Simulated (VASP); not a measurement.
# TaRe (Cmmm) in VASP: notebook, part 2 of 2

VASP 6.6.1.

### 3 Single point, PBEsol

The input, INCAR:

```
SYSTEM = TaRe
PREC     = Accurate       ! precision mode
ENCUT    = 520            ! plane-wave cutoff, eV
EDIFF    = 1E-6           ! SCF threshold, eV
ISMEAR   = 0              ! smearing method
SIGMA    = 0.1            ! smearing width, eV
LREAL    = .False.        ! projectors in reciprocal space
LASPH    = .True.         ! aspherical terms in the spheres
NELM     = 80             ! most SCF steps
ALGO     = Fast           ! electronic algorithm
ISIF     = 2              ! what is computed and relaxed
LWAVE    = .False.        ! write WAVECAR
LCHARG   = .False.        ! write CHGCAR
GGA      = PS             ! functional
NBANDS   = 16             ! bands
```

The input, KPOINTS:

```
regular mesh
0
Gamma
  16 16 10
  0 0 0
```

The input, POSCAR:

```
TaRe
1.0
    1.5963327900     -2.2893158474      0.0000000000
    1.5963327900      2.2893158474      0.0000000000
    0.0000000000      0.0000000000      4.4440933868
Ta Re
1 1
Direct
    0.5000000000      0.5000000000      0.5000000000
    0.0000000000      0.0000000000      0.0000000000
```

Potentials or basis: VASP PAW PBE potentials, release 64 (Ta_pv, Re).

Started as:

```console
cat potpaw_PBE.64/Ta_pv/POTCAR potpaw_PBE.64/Re/POTCAR > POTCAR
mpirun -np 1 vasp_std > vasp.out
```

OUTCAR:

```text
SYSTEM = TaRe
   PREC = Accurate
   ENCUT = 520
   EDIFF = 1E-6
   ISMEAR = 0
   LREAL = .False.
   LASPH = .True.
   NELM = 80
   ISIF = 2
   GGA = PS

 ion  position               nearest neighbor table
   1  0.500  0.500  0.500-   2 2.74   2 2.74   2 2.74   2 2.74   2 3.19   2 3.19   2 3.19   2 3.19

   2  0.000  0.000  0.000-   1 2.74   1 2.74   1 2.74   1 2.74   1 3.19   1 3.19   1 3.19   1 3.19

  LATTYP: Found a base centered orthorhombic cell.
 ALAT       =     3.1926655800
 B/A-ratio  =     1.4341093923
 C/A-ratio  =     1.3919695864

  Lattice vectors:

 A1 = (   1.5963327900,  -2.2893158474,   0.0000000000)
 A2 = (   1.5963327900,   2.2893158474,   0.0000000000)
 A3 = (   0.0000000000,   0.0000000000,   4.4440933868)

Analysis of symmetry for initial positions (statically):
=====================================================================
 Subroutine PRICEL returns:
 Original cell was already a primitive cell.

 Routine SETGRP: Setting up the symmetry group for a
 base centered orthorhombic supercell.

 Subroutine GETGRP returns: Found  8 space group operations
 (whereof  8 operations were pure point group operations)
 out of a pool of  8 trial point group operations.

The static configuration has the point symmetry D_2h.

Analysis of symmetry for dynamics (positions and initial velocities):
=====================================================================
 Subroutine PRICEL returns:
 Original cell was already a primitive cell.

 Routine SETGRP: Setting up the symmetry group for a
 base centered orthorhombic supercell.

 Subroutine GETGRP returns: Found  8 space group operations
 (whereof  8 operations were pure point group operations)
 out of a pool of  8 trial point group operations.

The dynamic configuration has the point symmetry D_2h.

 Subroutine INISYM returns: Found  8 space group operations
 (whereof  8 operations are pure point group operations),
 and found     1 'primitive' translations

----------------------------------------------------------------------------------------

                                     Primitive cell
[... 108 lines left out ...]
   IALGO  =     68    algorithm
   IMIX   =      4    mixing-type and parameters
     AMIX     =   0.40;   BMIX     =  1.00
     AMIX_MAG =   1.60;   BMIX_MAG =  1.00
  volume/ion in A,a.u.               =      16.24       109.60
  Fermi-wavevector in a.u.,A,eV,Ry     =   1.344678  2.541073 24.601487  1.808158
  Thomas-Fermi vector in A             =   2.472652
   LORBIT       =      0    0 simple, 1 ext, 2 COOP (PROOUT), +10 PAW based schemes
   GGA     = PS    functional components
   LHFCALC =     F    Hartree Fock is set to
   AEXX    =    0.0000 exact exchange contribution
   IVDW    =     0    specifies the selected vdW correction
   LEPSILON=     F    determine dielectric tensor
   LRPA    =     F    only Hartree local field effects (RPA)
 non-spin polarized calculation
 RMM-DIIS sequential band-by-band and
 Gauss-broadening in eV      SIGMA  =   0.10
  energy-cutoff  :      520.00
  volume of cell :       32.48
 maximum number of plane-waves:       890
 NGX is ok and might be reduce to    24
   NGX = 11   NGY = 11   NGZ = 17

 number of electron      18.0000000 magnetization

 Free energy of the ion-electron system (eV)
  ---------------------------------------------------
  ext. energy  EPLUGINS =         0.00000000
  ---------------------------------------------------
  free energy    TOTEN  =       -26.29732157 eV

  energy without entropy =      -26.29252202  energy(sigma->0) =      -26.29492180

 E-fermi :   6.9833     XC(G=0): -13.2803

 val. band max:        6.9697010122   @ k =  -0.0625   0.0625   0.4000
 cond. band min:       6.9867385568   @ k =   0.4375   0.4375   0.3000
 fundamental gap:      0.0170375446
 Fermi energy:         6.9832677325

 k-point     1 :       0.0000    0.0000    0.0000
  band No.  band energies     occupation
      1     -27.2893      2.00000
      2     -26.7158      2.00000
      3     -26.5165      2.00000
      4      -2.4308      2.00000
      5       0.9743      2.00000
      6       3.3911      2.00000
[... 433 lines left out ...]
      3     -26.5692      2.00000
      4      -2.2525      2.00000
      5       1.1225      2.00000
      6       3.5581      2.00000
[... 8 lines left out ...]
     15      13.5421      0.00000
     16      18.3754      0.00000

 [... further k-points ...]
[... 5 lines left out ...]
  --------------------------------------------------------------------------------------
  -------------------------------------------------------------------------------------
  Total       -1.3159019     -1.1390438     -1.1244858     -0.0000000      0.0000000      0.0000000
  in kB      -64.9070344    -56.1834887    -55.4654128     -0.0000000      0.0000000      0.0000000
  external PRESSURE =     -58.8519786 kB  Pullay stress =       0.0000000 kB

 VOLUME and BASIS-vectors are now :
 -----------------------------------------------------------------------------
  energy-cutoff  :      520.00
  volume of cell :       32.48
      direct lattice vectors                 reciprocal lattice vectors
     1.596332790 -2.289315847  0.000000000     0.313217897 -0.218405862  0.000000000
     1.596332790  2.289315847  0.000000000     0.313217897  0.218405862  0.000000000
     0.000000000  0.000000000  4.444093387     0.000000000  0.000000000  0.225017774

 POSITION                                       TOTAL-FORCE (eV/Angst)
 -----------------------------------------------------------------------------------
      1.59633      0.00000      2.22205        -0.000000      0.000000      0.000000
      0.00000      0.00000      0.00000         0.000000      0.000000      0.000000
 -----------------------------------------------------------------------------------
    total drift:                                0.000000      0.000000     -0.000000

  FREE ENERGIE OF THE ION-ELECTRON SYSTEM (eV)
  ---------------------------------------------------
  free  energy   TOTEN  =       -26.2973215746 eV

  energy  without entropy=      -26.2925220189  energy(sigma->0) =      -26.29492180
```

stdout:

```text
POSCAR found type information on POSCAR TaRe
 POSCAR found :  2 types and       2 ions
 scaLAPACK will be used
 -----------------------------------------------------------------------------
|                                                                             |
|                                                                             |
|     You enforced a specific xc type in the INCAR file but a different       |
|     I HOPE YOU KNOW WHAT YOU ARE DOING!                                     |
|                                                                             |
 -----------------------------------------------------------------------------

 LDA part: xc-table for (Slater+PW92), standard interpolation
 POSCAR, INCAR and KPOINTS ok, starting setup
 FFT: planning ... GRIDC
 FFT: planning ... GRID_SOFT
 FFT: planning ... GRID
 WAVECAR not read
 entering main loop
```

It took 4.8 min on 1 thread of Intel Xeon 6455B, shared host; peak memory 0.37 GiB.

Results:

```yaml
Free_energy: -26.2973 eV
Pressure: -5.9 GPa
Band_gap_on_the_k_mesh: zero (bands 9 and 10 overlap by 3.27 eV)
```

Stress tensor (GPa, compression positive):
```
-6.49  0.00  0.00
 0.00 -5.62  0.00
 0.00  0.00 -5.55
```

Levels at points of the mesh, in eV from the Fermi level:
| k point | band 6 | band 7 | band 8 | band 9 | band 10 | band 11 | band 12 | band 13 |
| --- | --- | --- | --- | --- | --- | --- | --- | --- |
| (0.00, 0.00, 0.00) | -3.59 | -1.54 | -1.25 | -0.50 | 1.06 | 1.12 | 1.14 | 3.40 |
| (0.50, 0.00, 0.00) | -3.43 | -2.43 | -2.43 | -1.68 | 0.47 | 1.57 | 3.11 | 4.71 |
| (0.50, 0.50, 0.00) | -5.51 | -3.54 | 0.50 | 2.26 | 3.41 | 3.43 | 5.02 | 5.63 |
| (0.00, 0.00, 0.50) | -3.13 | -2.20 | -1.26 | -0.83 | 0.16 | 0.27 | 0.98 | 2.79 |
| (0.50, 0.00, 0.50) | -3.74 | -3.02 | 0.39 | 1.20 | 1.32 | 1.35 | 3.54 | 4.41 |
| (0.50, 0.50, 0.50) | -3.89 | -3.16 | -1.42 | -0.71 | 0.42 | 1.27 | 3.48 | 7.14 |

Caveat: the cell stands under tension; the PAW data sets were made with another functional, which shifts forces and pressure a little; spin-orbit coupling is left out, which moves the levels of the heavy elements.
